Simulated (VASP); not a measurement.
A run of VASP 6.6.1:

File INCAR:

```
SYSTEM = LiRh
ALGO = Normal
EDIFF = 1E-6
ENCUT = 520
GGA = PE
ISIF = 2
ISMEAR = 0
LASPH = .TRUE.
LCHARG = .FALSE.
LREAL = .FALSE.
LWAVE = .FALSE.
NBANDS = 16
NELM = 100
PREC = Accurate
SIGMA = 0.005
```

KPOINTS

```
k-points
0
G
  10 10 5
  0 0 0
```

POSCAR

```
LiRh
1.0
    2.6523004602      0.0000000000      0.0000000000
   -1.3261502301      2.2969595770      0.0000000000
    0.0000000000      0.0000000000      4.3266044100
Rh Li
1 1
Direct
    0.6666666667      0.3333333333      0.0000000000
    0.0000000000      0.0000000000      0.5000000000
```

Potentials or basis: VASP PAW PBE potentials, release 64 (Rh_pv, Li_sv).

Run with:

```console
$ cat potpaw_PBE.64/Rh_pv/POTCAR potpaw_PBE.64/Li_sv/POTCAR > POTCAR
$ mpirun -np 1 vasp_std > vasp.out
```

Hardware: 1 thread of Intel(R) Xeon(R) Platinum 8259CL CPU @ 2.50GHz (Skylake/Cascade Lake), with other jobs on the host.

Question: Estimate the wall time of this run.

Answer: It took 14 s on 1 thread of Intel(R) Xeon(R) Platinum 8259CL CPU @ 2.50GHz (Skylake/Cascade Lake) (shared host), peak memory 0.14 GiB. Counts: scf iterations 14, k points 42.
